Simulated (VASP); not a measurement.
# MnAl12 (Im-3) in VASP: notebook

The runs below take MnAl12 through relaxation of cell and atoms, relaxation of the atoms, with PBEsol.

Everything below comes from runs of VASP 6.6.1. Logs are shortened: lines on timing, memory, paths and dates and some standing lists are left out, and cuts for length are marked.

### 1 The cell of the first run

Symmetry: Im-3, No. 204, cubic system. Conventional cell: a = 7.404 Å, b = 7.404 Å, c = 7.404 Å, α = 90.00°, β = 90.00°, γ = 90.00°. Within 3.5 Å of Mn (site symmetry m-3) lie 12 Al at 2.64 Å. Al (site symmetry m) has 1 Mn at 2.64 Å and 10 Al at 2.74 to 2.89 Å within 3.5 Å.

### 2 Relaxation of cell and atoms, PBEsol

INCAR

```
SYSTEM = MnAl12
  ALGO = Fast
  EDIFF = 1E-6
  EDIFFG = -0.005
  ENCUT = 600
  GGA = PS
  IBRION = 2
  ISIF = 3
  ISMEAR = 0
  LASPH = .True.
  LCHARG = .False.
  LREAL = .False.
  LWAVE = .False.
  NELM = 100
  NSW = 100
  PREC = Accurate
  SIGMA = 0.1
```

KPOINTS

```
k-points
0
Gamma
  8 8 8
  0 0 0
```

POSCAR

```
MnAl12
1.0
   -3.7020826100      3.7020826100      3.7020826100
    3.7020826100     -3.7020826100      3.7020826100
    3.7020826100      3.7020826100     -3.7020826100
Mn Al
1 12
Direct
    0.0000000000      0.0000000000      0.0000000000
    0.3048838400      0.1197056400      0.8148218000
    0.6951161600      0.8802943600      0.1851782000
    0.6951161600      0.5099379700      0.8148218000
    0.3048838400      0.4900620300      0.1851782000
    0.1197056400      0.8148218000      0.3048838400
    0.8802943600      0.1851782000      0.6951161600
    0.5099379700      0.8148218000      0.6951161600
    0.4900620300      0.1851782000      0.3048838400
    0.8148218000      0.3048838400      0.1197056400
    0.1851782000      0.6951161600      0.8802943600
    0.8148218000      0.6951161600      0.5099379700
    0.1851782000      0.3048838400      0.4900620300
```

Potentials or basis: VASP PAW PBE potentials, release 64 (Mn_pv, Al).

The run is started by

```bash
$ cat potpaw_PBE.64/Mn_pv/POTCAR potpaw_PBE.64/Al/POTCAR > POTCAR
$ mpirun -np 1 vasp_std > vasp.out
```

OUTCAR:

```text
SYSTEM = MnAl12
   EDIFF = 1E-6
   EDIFFG = -0.005
   ENCUT = 600
   GGA = PS
   IBRION = 2
   ISIF = 3
   ISMEAR = 0
   LASPH = .True.
   LREAL = .False.
   NELM = 100
   NSW = 100
   PREC = Accurate

 ion  position               nearest neighbor table
   1  0.000  0.000  0.000-   4 2.64   5 2.64   8 2.64   9 2.64  12 2.64  13 2.64   2 2.64   3 2.64
                            10 2.64  11 2.64   6 2.64   7 2.64
   2  0.305  0.120  0.815-   1 2.64   5 2.74  10 2.74   6 2.74  13 2.74   8 2.74   7 2.79  11 2.79
                             9 2.79  12 2.79   4 2.89
   3  0.695  0.880  0.185-   1 2.64   4 2.74   7 2.74  11 2.74  12 2.74   9 2.74   6 2.79  10 2.79
                            13 2.79   8 2.79   5 2.89
   4  0.695  0.510  0.815-   1 2.64   3 2.74   9 2.74  13 2.74   7 2.74  10 2.74   8 2.79  12 2.79
                             6 2.79  11 2.79   2 2.89
   5  0.305  0.490  0.185-   1 2.64   2 2.74   8 2.74  12 2.74   6 2.74  11 2.74   9 2.79  13 2.79
                             7 2.79  10 2.79   3 2.89
   6  0.120  0.815  0.305-   1 2.64   9 2.74   2 2.74  10 2.74  12 2.74   5 2.74   3 2.79  11 2.79
                             4 2.79  13 2.79   8 2.89
   7  0.880  0.185  0.695-   1 2.64   8 2.74  11 2.74   3 2.74  13 2.74   4 2.74   2 2.79  10 2.79
                             5 2.79  12 2.79   9 2.89
   8  0.510  0.815  0.695-   1 2.64   7 2.74   5 2.74  13 2.74   2 2.74  11 2.74   4 2.79  12 2.79
                             3 2.79  10 2.79   6 2.89
   9  0.490  0.185  0.305-   1 2.64   6 2.74  12 2.74   4 2.74   3 2.74  10 2.74   5 2.79  13 2.79
                            11 2.79   2 2.79   7 2.89
  10  0.815  0.305  0.120-   1 2.64  13 2.74   6 2.74   2 2.74   4 2.74   9 2.74   7 2.79   3 2.79
                             8 2.79   5 2.79  12 2.89
  11  0.185  0.695  0.880-   1 2.64  12 2.74   3 2.74   7 2.74   5 2.74   8 2.74   6 2.79   2 2.79
                             9 2.79   4 2.79  13 2.89
  12  0.815  0.695  0.510-   1 2.64  11 2.74   9 2.74   5 2.74   6 2.74   3 2.74   8 2.79   4 2.79
                             2 2.79   7 2.79  10 2.89
  13  0.185  0.305  0.490-   1 2.64  10 2.74   8 2.74   4 2.74   7 2.74   2 2.74   9 2.79   5 2.79
                             3 2.79   6 2.79  11 2.89

  LATTYP: Found a body centered cubic cell.
 ALAT       =     7.4041652200

  Lattice vectors:

 A1 = (  -3.7020826100,   3.7020826100,   3.7020826100)
 A2 = (   3.7020826100,  -3.7020826100,   3.7020826100)
 A3 = (   3.7020826100,   3.7020826100,  -3.7020826100)

Analysis of symmetry for initial positions (statically):
=====================================================================
 Subroutine PRICEL returns:
 Original cell was already a primitive cell.

 Routine SETGRP: Setting up the symmetry group for a
 body centered cubic supercell.

 Subroutine GETGRP returns: Found 24 space group operations
 (whereof 24 operations were pure point group operations)
 out of a pool of 48 trial point group operations.

The static configuration has the point symmetry T_h .

Analysis of symmetry for dynamics (positions and initial velocities):
=====================================================================
 Subroutine PRICEL returns:
 Original cell was already a primitive cell.

 Routine SETGRP: Setting up the symmetry group for a
 body centered cubic supercell.

 Subroutine GETGRP returns: Found 24 space group operations
 (whereof 24 operations were pure point group operations)
 out of a pool of 48 trial point group operations.

The dynamic configuration has the point symmetry T_h .

 Subroutine INISYM returns: Found 24 space group operations
 (whereof 24 operations are pure point group operations),
 and found     1 'primitive' translations

----------------------------------------------------------------------------------------

                                     Primitive cell

  volume of cell :     202.9543

  direct lattice vectors                    reciprocal lattice vectors
    -3.702082610  3.702082610  3.702082610     0.000000000  0.135059115  0.135059115
     3.702082610 -3.702082610  3.702082610     0.135059115  0.000000000  0.135059115
     3.702082610  3.702082610 -3.702082610     0.135059115  0.135059115  0.000000000

  length of vectors
     6.412195174  6.412195174  6.412195174     0.191002432  0.191002432  0.191002432

  position of ions in fractional coordinates (direct lattice)
     0.000000000  0.000000000  0.000000000
     0.304883840  0.119705640  0.814821800
     0.695116160  0.880294360  0.185178200
     0.695116160  0.509937970  0.814821800
     0.304883840  0.490062030  0.185178200
     0.119705640  0.814821800  0.304883840
     0.880294360  0.185178200  0.695116160
[... 36 lines left out ...]
     0.016882389  0.016882389  0.000000000     0.000000000  0.000000000  0.125000000

  Length of vectors
     0.023875304  0.023875304  0.023875304

  Shift w.r.t. Gamma in fractional coordinates (k-lattice)
     0.000000000  0.000000000  0.000000000

 Subroutine IBZKPT returns following result:
 ===========================================

 Found     35 irreducible k-points:

 Following reciprocal coordinates:
            Coordinates               Weight
  0.000000  0.000000  0.000000      1.000000
  0.125000  0.000000  0.000000     12.000000
  0.250000  0.000000  0.000000     12.000000
  0.375000  0.000000  0.000000     12.000000
  0.500000  0.000000  0.000000      6.000000
  0.125000  0.125000  0.000000     24.000000
[... 16 lines left out ...]
  0.500000  0.500000  0.125000     12.000000
 -0.375000  0.500000  0.125000     24.000000
 [... further k-points ...]
   k-points           NKPTS =     35   k-points in BZ     NKDIM =     35   number of bands    NBANDS=     31
   number of dos      NEDOS =    301   number of ions     NIONS =     13
   total plane-waves  NPLWV = 157464
   dimension x,y,z NGX =    54 NGY =   54 NGZ =   54
   dimension x,y,z NGXF=   108 NGYF=  108 NGZF=  108
   ions per type =               1  12
   NGX,Y,Z   is equivalent  to a cutoff of  14.00, 14.00, 14.00 a.u.
   NGXF,Y,Z  is equivalent  to a cutoff of  28.00, 28.00, 28.00 a.u.
 SYSTEM =  MnAl12
   PREC   = accura    normal or accurate (medium, high low for compatibility)
   ISTART =      0    job   : 0-new  1-cont  2-samecut
   ICHARG =      2    charge: 1-file 2-atom 10-const
   ISPIN  =      1    spin polarized calculation?
   LNONCOLLINEAR =      F non collinear calculations
   LSORBIT =      F    spin-orbit coupling
   LASPH  =      T    aspherical Exc in radial PAW
   ENCUT  =  600.0 eV  44.10 Ry    6.64 a.u.  12.81 12.81 12.81*2*pi/ulx,y,z
   NELM   =    100;   NELMIN=  2; NELMDL= -5     # of ELM steps
   EDIFF  = 0.1E-05   stopping-criterion for ELM
   LREAL  =      F    real-space projection
   EDIFFG = -.5E-02   stopping-criterion for IOM
   NSW    =    100    number of steps for IOM
   IBRION =      2    ionic relax: 0-MD 1-quasi-New 2-CG
   NFREE  =      1    steps in history (QN), initial steepest desc. (CG)
   ISIF   =      3    stress and relaxation
   ISYM   =      2    0-nonsym 1-usesym 2-fastsym
   POTIM  = 0.5000    time-step for ionic-motion
   TEBEG  =    0.0;   TEEND  =   0.0 temperature during run
   PSTRESS=    0.0 pullay stress
   NELECT =      49.0000    total number of electrons
   NUPDOWN=      -1.0000    fix difference up-down
   EMIN   =  10.00;   EMAX   =-10.00  energy-range for DOS
   EFERMI =   0.00;   METHOD = LEGACY
   ISMEAR =     0;   SIGMA  =   0.10  broadening in eV -4-tet -1-fermi 0-gaus
   EFERMI_NEDOS =   21; number of points for ismear=-14 and -15
   IALGO  =     68    algorithm
   IMIX   =      4    mixing-type and parameters
     AMIX     =   0.40;   BMIX     =  1.00
     AMIX_MAG =   1.60;   BMIX_MAG =  1.00
  volume/ion in A,a.u.               =      15.61       105.35
  Fermi-wavevector in a.u.,A,eV,Ry     =   1.019391  1.926369 14.138600  1.039158
  Thomas-Fermi vector in A             =   2.152902
   LORBIT       =      0    0 simple, 1 ext, 2 COOP (PROOUT), +10 PAW based schemes
   GGA     = PS    functional components
   LHFCALC =     F    Hartree Fock is set to
   AEXX    =    0.0000 exact exchange contribution
   IVDW    =     0    specifies the selected vdW correction
   LEPSILON=     F    determine dielectric tensor
   LRPA    =     F    only Hartree local field effects (RPA)
 conjugate gradient relaxation of ions
 non-spin polarized calculation
 RMM-DIIS sequential band-by-band and
 Gauss-broadening in eV      SIGMA  =   0.10
  energy-cutoff  :      600.00
  volume of cell :      202.95
 maximum number of plane-waves:      6819
 NGX is ok and might be reduce to    54
   NGX = 25   NGY = 25   NGZ = 25

--------------------------------------- Ionic step        1  -------------------------------------------

 number of electron      48.9999991 magnetization

 Free energy of the ion-electron system (eV)
  ---------------------------------------------------
  ext. energy  EPLUGINS =         0.00000000
  ---------------------------------------------------
  free energy    TOTEN  =       -60.02984883 eV

  energy without entropy =      -60.01359256  energy(sigma->0) =      -60.02172069

------------------------ aborting loop because EDIFF is reached ----------------------------------------

  FORCE on cell =-STRESS in cart. coord.  units (eV):
  Direction    XX          YY          ZZ          XY          YZ          ZX
  --------------------------------------------------------------------------------------
  -------------------------------------------------------------------------------------
  Total        1.0342418      1.0342418      1.0342418      0.0000000      0.0000000      0.0000000
  in kB        8.1645893      8.1645893      8.1645893      0.0000000      0.0000000      0.0000000
  external PRESSURE =       8.1645893 kB  Pullay stress =       0.0000000 kB
[... 222 lines left out ...]
--------------------------------------- Ionic step        6  -------------------------------------------

 number of electron      48.9999990 magnetization

 Free energy of the ion-electron system (eV)
  ---------------------------------------------------
  ext. energy  EPLUGINS =         0.00000000
  ---------------------------------------------------
  free energy    TOTEN  =       -60.03404382 eV

  energy without entropy =      -60.01749275  energy(sigma->0) =      -60.02576829

 E-fermi :   8.0853     XC(G=0): -10.5128

 val. band max:        8.0481852550   @ k =   0.3750   0.1250   0.1250
 cond. band min:       8.0907223097   @ k =   0.5000   0.5000   0.2500
 fundamental gap:      0.0425370547
 Fermi energy:         8.0852862666

 k-point     1 :       0.0000    0.0000    0.0000
  band No.  band energies     occupation
      1     -39.3415      2.00000
      2     -39.3415      2.00000
      3     -39.3415      2.00000
      4      -2.9350      2.00000
      5       1.7807      2.00000
      6       1.7807      2.00000
[... 805 lines left out ...]
     30       9.5189      0.00000
     31       9.9555      0.00000

 [... further k-points ...]

------------------------ aborting loop because EDIFF is reached ----------------------------------------

  FORCE on cell =-STRESS in cart. coord.  units (eV):
  Direction    XX          YY          ZZ          XY          YZ          ZX
  --------------------------------------------------------------------------------------
  -------------------------------------------------------------------------------------
  Total        0.0225983      0.0225983      0.0225983     -0.0000000      0.0000000     -0.0000000
  in kB        0.1769697      0.1769697      0.1769697     -0.0000000      0.0000000     -0.0000000
  external PRESSURE =       0.1769697 kB  Pullay stress =       0.0000000 kB
[... 28 lines left out ...]
  FREE ENERGIE OF THE ION-ELECTRON SYSTEM (eV)
  ---------------------------------------------------
  free  energy   TOTEN  =       -60.0340438189 eV

  energy  without entropy=      -60.0174927518  energy(sigma->0) =      -60.02576829

 reached required accuracy - stopping structural energy minimisation
```

Wall time 25 min (1 thread of Intel Xeon Platinum 8488C (Sapphire Rapids), shared host); peak memory 0.56 GiB.

Results:

* Free energy: -60.0340 eV
* Relaxed volume: 15.74 Å³/atom
* Relaxed cell: a = 6.429 Å, b = 6.429 Å, c = 6.429 Å, α = 109.47°, β = 109.47°, γ = 109.47°
* Space group after relaxing (to 0.1 Å): Im-3 (No. 204)
* Energy gained by relaxing: 0.3 meV/atom
* Ionic steps: 6
* Pressure after relaxing: 0.0 GPa
* Largest force after relaxing: 0.003 eV/Å
* Band gap on the k mesh: zero (an odd number of electrons rules out a gap without spin polarisation)

Forces on the atoms (eV/Å):
```
Mn   0.000  0.000  0.000
Al   0.001  0.000 -0.003
Al  -0.001  0.000  0.003
Al   0.001  0.000  0.003
Al  -0.001  0.000 -0.003
Al   0.000 -0.003  0.001
Al   0.000  0.003 -0.001
Al   0.000  0.003  0.001
Al   0.000 -0.003 -0.001
Al  -0.003  0.001  0.000
Al   0.003 -0.001  0.000
Al   0.003  0.001  0.000
Al  -0.003 -0.001  0.000
```

Step by step:
```tsv
step	energy change (eV)	largest force (eV/Å)	pressure (GPa)	volume (Å³)
1	0.0000	0.0098	0.82	202.95
2	-0.0034	0.0135	-0.20	205.30
3	-0.0042	0.0082	-0.04	204.62
4	-0.0042	0.0081	0.03	204.55
5	-0.0042	0.0084	0.03	204.58
6	-0.0042	0.0033	0.02	204.59
```

Final structure:
```
Mn Al
1.0
    -3.71201    3.71201    3.71201
     3.71201   -3.71201    3.71201
     3.71201    3.71201   -3.71201
Mn Al
1 12
Direct
  0.00000 0.00000 0.00000
  0.30486 0.11975 0.81488
  0.69514 0.88025 0.18512
  0.69514 0.51002 0.81488
  0.30486 0.48998 0.18512
  0.11975 0.81488 0.30486
  0.88025 0.18512 0.69514
  0.51002 0.81488 0.69514
  0.48998 0.18512 0.30486
  0.81488 0.30486 0.11975
  0.18512 0.69514 0.88025
  0.81488 0.69514 0.51002
  0.18512 0.30486 0.48998
```

Levels at points of the mesh, in eV from the Fermi level:
```tsv
k point	band 22	band 23	band 24	band 25	band 26	band 27
(0.00, 0.00, 0.00)	-0.87	-0.87	-0.87	0.19	1.24	1.24
(0.50, 0.00, 0.00)	-1.36	-0.61	-0.37	-0.34	0.32	0.39
(0.50, 0.50, 0.50)	-0.96	1.41	1.41	1.41	1.51	1.51
```

Caveat: the PAW data sets were made with another functional, which shifts forces and pressure a little; the run has no spin polarisation.

### 3 Relaxation of the atoms, PBEsol (14.78 Å³/atom)

This run uses another cell than the first one, of 14.78 Å³/atom.

INCAR

```
SYSTEM = MnAl12
PREC = Accurate
ENCUT = 520
EDIFF = 1E-6
ISMEAR = 0
SIGMA = 0.1
LREAL = .FALSE.
LASPH = .TRUE.
NELM = 80
ALGO = Fast
ISIF = 2
LWAVE = .FALSE.
LCHARG = .FALSE.
GGA = PS
IBRION = 2
NSW = 50
EDIFFG = -0.01
KPAR = 4
```

KPOINTS

```
regular mesh
0
G
  8 8 8
  0 0 0
```

POSCAR

```
MnAl12
1.0
   -3.6352269801      3.6352269801      3.6352269801
    3.6352269801     -3.6352269801      3.6352269801
    3.6352269801      3.6352269801     -3.6352269801
Mn Al
1 12
Direct
    0.0000000000      0.0000000000      0.0000000000
    0.3056081736      0.1208998231      0.8152916496
    0.6943918264      0.8791001769      0.1847083504
    0.6943918264      0.5096834760      0.8152916496
    0.3056081736      0.4903165240      0.1847083504
    0.1208998231      0.8152916496      0.3056081736
    0.8791001769      0.1847083504      0.6943918264
    0.5096834760      0.8152916496      0.6943918264
    0.4903165240      0.1847083504      0.3056081736
    0.8152916496      0.3056081736      0.1208998231
    0.1847083504      0.6943918264      0.8791001769
    0.8152916496      0.6943918264      0.5096834760
    0.1847083504      0.3056081736      0.4903165240
```

Potentials or basis: VASP PAW PBE potentials, release 64 (Mn_pv, Al).

The run is started by

```bash
$ cat potpaw_PBE.64/Mn_pv/POTCAR potpaw_PBE.64/Al/POTCAR > POTCAR
$ mpirun -np 4 vasp_std > vasp.out
```

Wall time 7.2 min (4 MPI ranks of Oxide Virtual Turin-like, shared host); peak memory 0.43 GiB.

It converged, with:

| Quantity | Value |
| --- | --- |
| Free energy | -59.7776 eV |
| Energy gained by relaxing | 0.2 meV/atom |
| Ionic steps | 5 |
| Pressure after relaxing | 6.9 GPa |
| Largest force after relaxing | 0.007 eV/Å |
| Band gap on the k mesh | zero (an odd number of electrons rules out a gap without spin polarisation) |

Forces in eV/Å, atoms in the order of the input:
```
Mn   0.000  0.000  0.000
Al   0.007  0.000 -0.002
Al  -0.007  0.000  0.002
Al   0.007  0.000  0.002
Al  -0.007  0.000 -0.002
Al   0.000 -0.002  0.007
Al   0.000  0.002 -0.007
Al   0.000  0.002  0.007
Al   0.000 -0.002 -0.007
Al  -0.002  0.007  0.000
Al   0.002 -0.007  0.000
Al   0.002  0.007  0.000
Al  -0.002 -0.007  0.000
```

Step by step:
```tsv
step	energy change (eV)	largest force (eV/Å)	pressure (GPa)
1	0.0000	0.0543	7.01
2	-0.0013	0.0335	7.02
3	-0.0018	0.0402	7.00
4	-0.0020	0.0290	6.94
5	-0.0024	0.0074	6.92
```

Final structure:
```xyz
13
Lattice="-3.6352 3.6352 3.6352 3.6352 -3.6352 3.6352 3.6352 3.6352 -3.6352" Properties=species:S:1:pos:R:3 pbc="T T T"
Mn    3.6352   -3.6352    3.6352
Al    2.2963    3.6352   -1.4072
Al    1.3389    0.0000    5.0424
Al    2.2963    3.6352    1.4072
Al    1.3389    0.0000    2.2280
Al    3.6352   -1.4072    2.2963
Al    0.0000    5.0424    1.3389
Al    3.6352    1.4072    2.2963
Al    0.0000    2.2280    1.3389
Al   -1.4072    2.2963    3.6352
Al    5.0424    1.3389    0.0000
Al    1.4072    2.2963    3.6352
Al    2.2280    1.3389    0.0000
```

Levels at points of the mesh, in eV from the Fermi level:
```
           k point  band 22  band 23  band 24  band 25  band 26  band 27
(0.00, 0.00, 0.00)    -0.92    -0.92    -0.92     0.05     1.35     1.35
(0.50, 0.00, 0.00)    -1.42    -0.65    -0.45    -0.35     0.40     0.42
(0.50, 0.50, 0.50)    -1.01     1.53     1.53     1.53     1.54     1.54
```

Caveat: the PAW data sets were made with another functional, which shifts forces and pressure a little; the run has no spin polarisation.

(Continued in part 2 of 2.)

The gap in the log of VASP goes by the Fermi energy; the results here count the filled bands.